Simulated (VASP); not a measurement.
# A VASP study of KCeS2 (PBEsol + U): structure first, properties next, part 3 of 8

Aim: relax KCeS2 with PBEsol + U, compute its properties on that cell and hold them against experiment. The start is a computed cell from the Materials Project.

VASP 6.6.1, plane waves and PAW; the level of theory is named at each step.

Still holding for the runs below: The cell holds one magnetic atom, so no antiferromagnetic order fits into it. Experiment finds antiferromagnetic order in this phase (below 0.38 K, arxiv:2005.06300), so this ferromagnetic run describes another state. DFT+U on an f shell has many metastable occupations, and no search among them was made.

So far, gap on the k-mesh (eV): step 2 (full relaxation (PBEsol + U)) 2.24.

## Step 4: Density, ELF and potential (PBEsol + U)

Level of this step: PBEsol, DFT+U (Ce f 6 eV), spin-polarised from a ferromagnetic start (one magnetic atom a cell); plane waves and PAW (K_sv, Ce, S) (VASP).

A single point on the relaxed cell gives a clean self-consistent state, with density, ELF and potential written out.

Input file INCAR:

```
SYSTEM = KCeS2
PREC = Accurate
ENCUT = 400
EDIFF = 1E-06
NELM = 150
ISMEAR = 0
SIGMA = 0.05
LREAL = .FALSE.
ALGO = Normal
GGA = PS
NBANDS = 24
ISPIN = 2
MAGMOM = 0 1 0 0
LDAU = .TRUE.
LDAUTYPE = 2
LDAUL = -1 3 -1
LDAUU = 0 6 0
LDAUJ = 0 0 0
LDAUPRINT = 1
LASPH = .TRUE.
LMAXMIX = 6
AMIX = 0.2
BMIX = 1E-04
AMIX_MAG = 0.8
BMIX_MAG = 1E-04
LORBIT = 11
LWAVE = .FALSE.
LCHARG = .TRUE.
ISIF = 2
LELF = .TRUE.
LVHAR = .TRUE.
```

Input file POSCAR:

```
KCeS2
1.0
    2.1042948220      1.2149151820      7.2572895979
   -2.1042948220      1.2149151820      7.2572895979
    0.0000000000     -2.4298303639      7.2572895979
K Ce S
1 1 2
Direct
    0.5000000000      0.5000000000      0.5000000000
    0.0000000000      0.0000000000      0.0000000000
    0.2629701593      0.2629701593      0.2629701593
    0.7370298407      0.7370298407      0.7370298407
```

Input file KPOINTS:

```
Automatic mesh
0
Gamma
6 6 6
0 0 0
```

Potentials, in the order of the species: K_sv, Ce and S (PBE family, release 64).

The run is started by

```sh
$ mpirun -np 4 vasp_std
```

Output:

```text
[banner, memory and clock lines left out]
running    4 mpi-ranks, on    1 nodes
 distrk:  each k-point on    4 cores,    1 groups
 distr:  one band on    1 cores,    4 groups

 POSCAR found type information on POSCAR K CeS
 POSCAR found :  3 types and       4 ions
 [... a notice as in an earlier step ...]

 LDA part: xc-table for (Slater+PW92), standard interpolation
 POSCAR, INCAR and KPOINTS ok, starting setup
 FFT: planning ... GRIDC
 FFT: planning ... GRID_SOFT
 FFT: planning ... GRID
 WAVECAR not read
 entering main loop
       N       E                     dE             d eps       ncg     rms          rms(c)
DAV:   1     0.293829727665E+03    0.29383E+03   -0.11604E+04  3072   0.113E+03
DAV:   2     0.191063881295E+02   -0.27472E+03   -0.25301E+03  3872   0.273E+02
DAV:   3    -0.205519145968E+02   -0.39658E+02   -0.38924E+02  4152   0.121E+02
[... 1 cycle as in an earlier step ...]
DAV:   5    -0.230877484714E+02   -0.13597E+00   -0.13589E+00  4792   0.597E+00    0.114E+01
DAV:   6    -0.209043327584E+02    0.21834E+01   -0.66939E+00  4312   0.126E+01    0.674E+00
[... 1 cycle as in an earlier step ...]
DAV:   8    -0.217554285188E+02   -0.71310E+00   -0.39107E+00  4496   0.668E+00    0.595E+00
DAV:   9    -0.224759712896E+02   -0.72054E+00   -0.60591E-01  5176   0.471E+00    0.425E+00
DAV:  10    -0.224179609699E+02    0.58010E-01   -0.75953E-01  4848   0.679E+00    0.238E+00
[... 1 cycle as in an earlier step ...]
DAV:  12    -0.228823915168E+02   -0.72456E-02   -0.22779E-02  4928   0.103E+00    0.635E-01
DAV:  13    -0.228789843188E+02    0.34072E-02   -0.24501E-02  4320   0.113E+00    0.205E-01
DAV:  14    -0.228782444488E+02    0.73987E-03   -0.29563E-03  5344   0.330E-01    0.156E-01
[... 1 cycle as in an earlier step ...]
DAV:  16    -0.228804560933E+02   -0.66915E-03   -0.54553E-04  5232   0.177E-01    0.437E-02
DAV:  17    -0.228807023296E+02   -0.24624E-03   -0.24607E-04  4968   0.105E-01    0.305E-02
[... 1 cycle as in an earlier step ...]
DAV:  19    -0.228808814504E+02   -0.11014E-03   -0.15761E-04  4944   0.967E-02    0.207E-02
[... 1 cycle as in an earlier step ...]
DAV:  21    -0.228810202203E+02   -0.63049E-04   -0.14523E-04  5040   0.915E-02    0.113E-02
DAV:  22    -0.228810410762E+02   -0.20856E-04   -0.98197E-05  4856   0.735E-02    0.532E-03
DAV:  23    -0.228810475204E+02   -0.64442E-05   -0.11240E-05  4304   0.215E-02    0.300E-03
DAV:  24    -0.228810492962E+02   -0.17759E-05   -0.54794E-06  3992   0.187E-02    0.151E-03
DAV:  25    -0.228810496173E+02   -0.32109E-06   -0.11181E-06  3432   0.747E-03
   1 F= -.22881050E+02 E0= -.22881050E+02  d E =-.113472E-10  mag=     1.0000
```

Run time: 4.1 min. Hardware: 4 MPI ranks of AMD EPYC 7R43, shared host; peak memory 0.91 GiB.

From OUTCAR (step 4):

```text
The static configuration has the point symmetry D_3d.

 Found     32 irreducible k-points:

   NELECT =      33.0000    total number of electrons

atom =   2  type =  2  l = 3

 onsite density matrix

spin component  1

  0.4318 -0.0000  0.0000  0.4774  0.0000  0.0000  0.0000
 -0.0000  0.0120  0.0000  0.0000  0.0029  0.0000 -0.0000
  0.0000  0.0000  0.0048  0.0000 -0.0000  0.0029 -0.0000
  0.4774  0.0000  0.0000  0.5703 -0.0000  0.0000 -0.0000
  0.0000  0.0029 -0.0000 -0.0000  0.0048  0.0000  0.0000
  0.0000  0.0000  0.0029  0.0000  0.0000  0.0120 -0.0000
  0.0000 -0.0000 -0.0000 -0.0000  0.0000 -0.0000  0.0047

spin component  2

  0.0095 -0.0000  0.0000 -0.0077  0.0000 -0.0000  0.0000
 -0.0000  0.0103  0.0000 -0.0000  0.0024  0.0000 -0.0000
  0.0000  0.0000  0.0044 -0.0000 -0.0000  0.0024 -0.0000
 -0.0077 -0.0000 -0.0000  0.0065 -0.0000  0.0000 -0.0000
  0.0000  0.0024 -0.0000 -0.0000  0.0044  0.0000  0.0000
 -0.0000  0.0000  0.0024  0.0000  0.0000  0.0103 -0.0000
  0.0000 -0.0000 -0.0000 -0.0000  0.0000 -0.0000  0.0044

 occupancies and eigenvectors

  o =  0.0002  v =  0.0000  0.0000  0.0000  0.0000  0.0000  0.0000  0.0000  0.6348 -0.0000 -0.0000  0.7727 -0.0000 -0.0000 -0.0000      0.0000  0.0000  0.0000  0.0000  0.0000  0.0000  0.0000  0.0000  0.0000  0.0000  0.0000  0.0000  0.0000  0.0000
  o =  0.0035  v =  0.0000  0.0000  0.0000  0.0000  0.0000  0.0000  0.0000  0.0000 -0.3352  0.0000  0.0000  0.9421 -0.0000 -0.0000      0.0000  0.0000  0.0000  0.0000  0.0000  0.0000  0.0000  0.0000  0.0000  0.0000  0.0000  0.0000  0.0000  0.0000
  o =  0.0035  v =  0.0000  0.0000  0.0000  0.0000  0.0000  0.0000  0.0000 -0.0000  0.0000  0.9421  0.0000 -0.0000 -0.3352  0.0000      0.0000  0.0000  0.0000  0.0000  0.0000  0.0000  0.0000  0.0000  0.0000  0.0000  0.0000  0.0000  0.0000  0.0000
  o =  0.0037  v = -0.0000 -0.3363  0.0000  0.0000  0.9418 -0.0000 -0.0000  0.0000  0.0000  0.0000  0.0000  0.0000  0.0000  0.0000      0.0000  0.0000  0.0000  0.0000  0.0000  0.0000  0.0000  0.0000  0.0000  0.0000  0.0000  0.0000  0.0000  0.0000
  o =  0.0037  v =  0.0000 -0.0000 -0.9418 -0.0000  0.0000  0.3363 -0.0000  0.0000  0.0000  0.0000  0.0000  0.0000  0.0000  0.0000      0.0000  0.0000  0.0000  0.0000  0.0000  0.0000  0.0000  0.0000  0.0000  0.0000  0.0000  0.0000  0.0000  0.0000
  o =  0.0044  v =  0.0000  0.0000  0.0000  0.0000  0.0000  0.0000  0.0000  0.0000 -0.0000 -0.0000  0.0000  0.0000  0.0000  1.0000      0.0000  0.0000  0.0000  0.0000  0.0000  0.0000  0.0000  0.0000  0.0000  0.0000  0.0000  0.0000  0.0000  0.0000
  o =  0.0047  v =  0.0000 -0.0000 -0.0000 -0.0000  0.0000  0.0000  1.0000  0.0000  0.0000  0.0000  0.0000  0.0000  0.0000  0.0000      0.0000  0.0000  0.0000  0.0000  0.0000  0.0000  0.0000  0.0000  0.0000  0.0000  0.0000  0.0000  0.0000  0.0000
  o =  0.0112  v =  0.0000  0.0000  0.0000  0.0000  0.0000  0.0000  0.0000 -0.0000  0.9421 -0.0000  0.0000  0.3352 -0.0000 -0.0000      0.0000  0.0000  0.0000  0.0000  0.0000  0.0000  0.0000  0.0000  0.0000  0.0000  0.0000  0.0000  0.0000  0.0000
  o =  0.0112  v =  0.0000  0.0000  0.0000  0.0000  0.0000  0.0000  0.0000 -0.0000 -0.0000 -0.3352  0.0000 -0.0000 -0.9421  0.0000      0.0000  0.0000  0.0000  0.0000  0.0000  0.0000  0.0000  0.0000  0.0000  0.0000  0.0000  0.0000  0.0000  0.0000
  o =  0.0130  v =  0.0000 -0.9418  0.0001 -0.0000 -0.3363  0.0002  0.0000  0.0000  0.0000  0.0000  0.0000  0.0000  0.0000  0.0000      0.0000  0.0000  0.0000  0.0000  0.0000  0.0000  0.0000  0.0000  0.0000  0.0000  0.0000  0.0000  0.0000  0.0000
  o =  0.0130  v = -0.0000 -0.0002 -0.3363  0.0000 -0.0001 -0.9418  0.0000  0.0000  0.0000  0.0000  0.0000  0.0000  0.0000  0.0000      0.0000  0.0000  0.0000  0.0000  0.0000  0.0000  0.0000  0.0000  0.0000  0.0000  0.0000  0.0000  0.0000  0.0000
  o =  0.0158  v =  0.0000  0.0000  0.0000  0.0000  0.0000  0.0000  0.0000 -0.7727  0.0000  0.0000  0.6348 -0.0000  0.0000 -0.0000      0.0000  0.0000  0.0000  0.0000  0.0000  0.0000  0.0000  0.0000  0.0000  0.0000  0.0000  0.0000  0.0000  0.0000
  o =  0.0187  v =  0.7562  0.0000 -0.0000 -0.6544  0.0000 -0.0000  0.0000  0.0000  0.0000  0.0000  0.0000  0.0000  0.0000  0.0000      0.0000  0.0000  0.0000  0.0000  0.0000  0.0000  0.0000  0.0000  0.0000  0.0000  0.0000  0.0000  0.0000  0.0000
  o =  0.9834  v = -0.6544  0.0000 -0.0000 -0.7562 -0.0000 -0.0000  0.0000  0.0000  0.0000  0.0000  0.0000  0.0000  0.0000  0.0000      0.0000  0.0000  0.0000  0.0000  0.0000  0.0000  0.0000  0.0000  0.0000  0.0000  0.0000  0.0000  0.0000  0.0000

 E-fermi :   2.5148

  Total        0.0175647      0.0175647      0.0005844     -0.0000000      0.0000000      0.0000000
  in kB        0.2527976      0.2527976      0.0084116     -0.0000000      0.0000000      0.0000000
  external PRESSURE =       0.1713356 kB  Pullay stress =       0.0000000 kB

 POSITION                                       TOTAL-FORCE (eV/Angst)
 -----------------------------------------------------------------------------------
      0.00000      0.00000     10.88593         0.000000     -0.000000     -0.000000
      0.00000      0.00000      0.00000        -0.000000     -0.000000     -0.000000
      0.00000      0.00000      5.72535        -0.000000      0.000000      0.000219
      0.00000      0.00000     16.04652        -0.000000     -0.000000     -0.000219
 -----------------------------------------------------------------------------------
    total drift:                                0.000000      0.000000     -0.000000

[... 25 parts as in an earlier step ...]
```

With spin, VASP writes an ELF for each channel.

Numbers from this step:

- SCF cycles: 25

Valence electrons inside each PAW sphere by angular momentum. Sphere charges, by row:

```
atom  s (e)  p (e)  d (e)  f (e)  tot (e)
  K1  1.959  5.568  0.034      0    7.561
 Ce2  2.013  5.735  0.663  1.086    9.497
  S3  1.319  2.423      0      0    3.743
  S4  1.319  2.423      0      0    3.743
```

Spin density in the ac plane of the conventional cell at fractional y = 0.000, with atoms of K and Ce and S within 0.2 Å of it.

Values in units of 1e-1 e/Å³, 24 rows by 14 columns, each cell a mean:
```
6.6 2.8 0.6 0.1 0.0 0.0 0.0 0.0 0.0 0.0 0.0 0.2 1.3 4.7
0.3 0.1 0.0 0.0 0.0 0.0 0.0 0.0 0.0 0.0 0.0 0.0 0.0 0.2
0.0 0.0 0.0 0.0 0.0 0.0 0.0 0.0 0.0 0.0 0.0 0.0 0.0 0.0
0.0 0.0 0.0 0.0 0.0 0.0 0.0 0.0 0.0 0.0 0.0 0.0 0.0 0.0
0.0 0.0 0.0 0.0 0.0 0.0 0.0 0.0 0.0 0.0 0.0 0.0 0.0 0.0
0.0 0.0 0.0 0.0 0.0 0.0 0.0 0.0 0.0 0.0 0.0 0.0 0.0 0.0
0.0 0.0 0.0 0.0 0.0 0.0 0.0 0.0 0.0 0.0 0.0 0.0 0.0 0.0
0.0 0.0 0.0 0.0 0.0 0.0 0.2 0.2 0.1 0.0 0.0 0.0 0.0 0.0
0.0 0.0 0.0 0.0 0.0 0.0 0.0 0.0 0.0 0.0 0.0 0.0 0.0 0.0
0.0 0.0 0.0 0.0 0.0 0.0 0.0 0.0 0.0 0.0 0.0 0.0 0.0 0.0
0.0 0.0 0.0 0.0 0.0 0.0 0.0 0.0 0.0 0.0 0.0 0.0 0.0 0.0
0.0 0.0 0.0 0.0 0.0 0.0 0.0 0.0 0.0 0.0 0.0 0.0 0.0 0.0
0.0 0.0 0.0 0.0 0.0 0.0 0.0 0.0 0.0 0.0 0.0 0.0 0.0 0.0
0.0 0.0 0.0 0.0 0.0 0.0 0.0 0.0 0.0 0.0 0.0 0.0 0.0 0.0
0.0 0.0 0.0 0.0 0.0 0.0 0.0 0.0 0.0 0.0 0.0 0.0 0.0 0.0
0.0 0.0 0.0 0.0 0.0 0.0 0.0 0.0 0.0 0.0 0.0 0.0 0.0 0.0
0.0 0.0 0.0 0.0 0.0 0.0 0.1 0.2 0.1 0.0 0.0 0.0 0.0 0.0
0.0 0.0 0.0 0.0 0.0 0.0 0.0 0.0 0.0 0.0 0.0 0.0 0.0 0.0
0.0 0.0 0.0 0.0 0.0 0.0 0.0 0.0 0.0 0.0 0.0 0.0 0.0 0.0
0.0 0.0 0.0 0.0 0.0 0.0 0.0 0.0 0.0 0.0 0.0 0.0 0.0 0.0
0.0 0.0 0.0 0.0 0.0 0.0 0.0 0.0 0.0 0.0 0.0 0.0 0.0 0.0
0.0 0.0 0.0 0.0 0.0 0.0 0.0 0.0 0.0 0.0 0.0 0.0 0.0 0.0
0.7 0.2 0.0 0.0 0.0 0.0 0.0 0.0 0.0 0.0 0.0 0.0 0.1 0.5
8.3 4.1 1.0 0.1 0.0 0.0 0.0 0.0 0.0 0.0 0.0 0.3 2.1 6.2
```
Columns run along a (4.2 Å), rows up along c (21.8 Å), edges of the conventional cell, whose origin can differ from the input's. Atoms in or near the plane, at fractional coordinates: K at (0.00, 0.50), Ce at (0.00, 0.00), S at (0.00, 0.26), S at (0.00, 0.74).

ELF of down spins in the ac plane of the conventional cell at fractional y = 0.000, with atoms of K and Ce and S within 0.2 Å of it. It is the smooth field of the valence electrons, not physical close to the nuclei.

Values, 24 rows by 14 columns, each cell a mean:
```
0.65 0.78 0.76 0.51 0.20 0.20 0.34 0.38 0.28 0.17 0.32 0.65 0.80 0.71
0.25 0.20 0.15 0.21 0.43 0.65 0.74 0.76 0.71 0.56 0.32 0.16 0.17 0.23
0.02 0.03 0.08 0.18 0.29 0.36 0.38 0.39 0.37 0.33 0.25 0.13 0.05 0.03
0.04 0.03 0.02 0.02 0.03 0.08 0.15 0.16 0.12 0.06 0.02 0.02 0.02 0.03
0.57 0.50 0.35 0.17 0.06 0.07 0.14 0.16 0.11 0.06 0.10 0.25 0.43 0.54
0.76 0.82 0.84 0.76 0.56 0.26 0.07 0.04 0.13 0.40 0.67 0.81 0.84 0.79
0.51 0.71 0.84 0.81 0.61 0.29 0.08 0.05 0.15 0.44 0.72 0.84 0.80 0.60
0.72 0.68 0.54 0.33 0.15 0.14 0.21 0.23 0.17 0.13 0.22 0.43 0.62 0.71
0.14 0.11 0.08 0.09 0.12 0.19 0.25 0.27 0.23 0.15 0.10 0.08 0.09 0.13
0.03 0.04 0.11 0.28 0.47 0.60 0.65 0.66 0.63 0.55 0.39 0.19 0.07 0.03
0.30 0.25 0.15 0.11 0.24 0.44 0.60 0.63 0.54 0.35 0.17 0.11 0.20 0.29
0.62 0.74 0.76 0.53 0.16 0.04 0.08 0.10 0.05 0.06 0.32 0.67 0.78 0.68
0.68 0.74 0.69 0.43 0.12 0.06 0.14 0.17 0.10 0.06 0.24 0.57 0.73 0.71
0.17 0.14 0.09 0.14 0.33 0.54 0.67 0.70 0.63 0.45 0.23 0.10 0.11 0.16
0.03 0.05 0.11 0.26 0.42 0.52 0.57 0.58 0.55 0.48 0.35 0.18 0.07 0.04
0.23 0.18 0.11 0.08 0.10 0.16 0.25 0.27 0.21 0.13 0.08 0.09 0.14 0.21
0.77 0.75 0.65 0.44 0.21 0.13 0.17 0.19 0.14 0.15 0.31 0.55 0.71 0.77
0.46 0.70 0.84 0.83 0.67 0.34 0.09 0.05 0.17 0.50 0.77 0.85 0.80 0.57
0.82 0.83 0.81 0.69 0.46 0.19 0.05 0.03 0.10 0.31 0.57 0.76 0.83 0.83
0.44 0.37 0.23 0.09 0.04 0.09 0.18 0.21 0.14 0.06 0.05 0.15 0.30 0.41
0.02 0.02 0.02 0.02 0.04 0.07 0.11 0.12 0.09 0.05 0.03 0.02 0.02 0.02
0.02 0.04 0.09 0.23 0.38 0.47 0.51 0.51 0.49 0.44 0.32 0.16 0.06 0.03
0.39 0.33 0.23 0.20 0.36 0.59 0.72 0.74 0.67 0.49 0.27 0.19 0.27 0.37
0.52 0.74 0.83 0.60 0.22 0.14 0.24 0.28 0.19 0.14 0.38 0.74 0.83 0.62
```
Columns run along a (4.2 Å), rows up along c (21.8 Å), edges of the conventional cell, whose origin can differ from the input's. Atoms in or near the plane, at fractional coordinates: K at (0.00, 0.50), Ce at (0.00, 0.00), S at (0.00, 0.26), S at (0.00, 0.74).

Valence density in the ac plane of the conventional cell at fractional y = 0.000, with atoms of K and Ce and S within 0.2 Å of it. It is the smooth field of the valence electrons, not physical close to the nuclei.

Ten steps, logarithmic in the rise over the least value, from '_' (0.0 e/Å³) to '@' (3.4 e/Å³), each cell a mean:
```
%%%%##**==----------==**%%%%
==----------======--------==
______..::::------::....____
________..::::::::..________
--::::......::::::....::::--
******++--::......::==++****
++####**==--::::::--++**##**
++++==------======----====++
......::--========--::::....
____..::--========--::....__
==--::::::::----::::::::--==
@@@@##++::..______..--**%%@@
@@%%##==::..........--**%%@@
::::::::::--------::::..::::
____..::--========--::....__
::::::::--========--::::::::
****++==--------------==++**
++####**==::....::--++**##**
****++==--........::--++****
::::......::::::::........::
________..::::::::..________
____....::--------::::..____
++++==------======------==++
%%%%%%**==--::::::--++##%%%%
```
Columns run along a (4.2 Å), rows up along c (21.8 Å), edges of the conventional cell, whose origin can differ from the input's. Atoms in or near the plane, at fractional coordinates: K at (0.00, 0.50), Ce at (0.00, 0.00), S at (0.00, 0.26), S at (0.00, 0.74).

In this run the pressure is 0.02 GPa, small enough to go on.

(Continued in part 4 of 8.)

[Lines on the potential files, build, host, timing and source positions are cut from VASP's logs without a mark.]

[Logs are printed without paths, hosts, clocks, repeated set-up lines and the standing remarks that a program may print on its own settings, such as how far it seeks lower states.]

[Hosts, paths, dates, database ids (printed as entryN), source tags and the programs' standing remarks are cut or masked in the printed files.]

[A measured line is paired with the nearest computed mode of its activity, which favours agreement.]

[In band tables of VASP the shares of atoms and orbitals are scaled to a sum of 1 inside the atoms' spheres.]
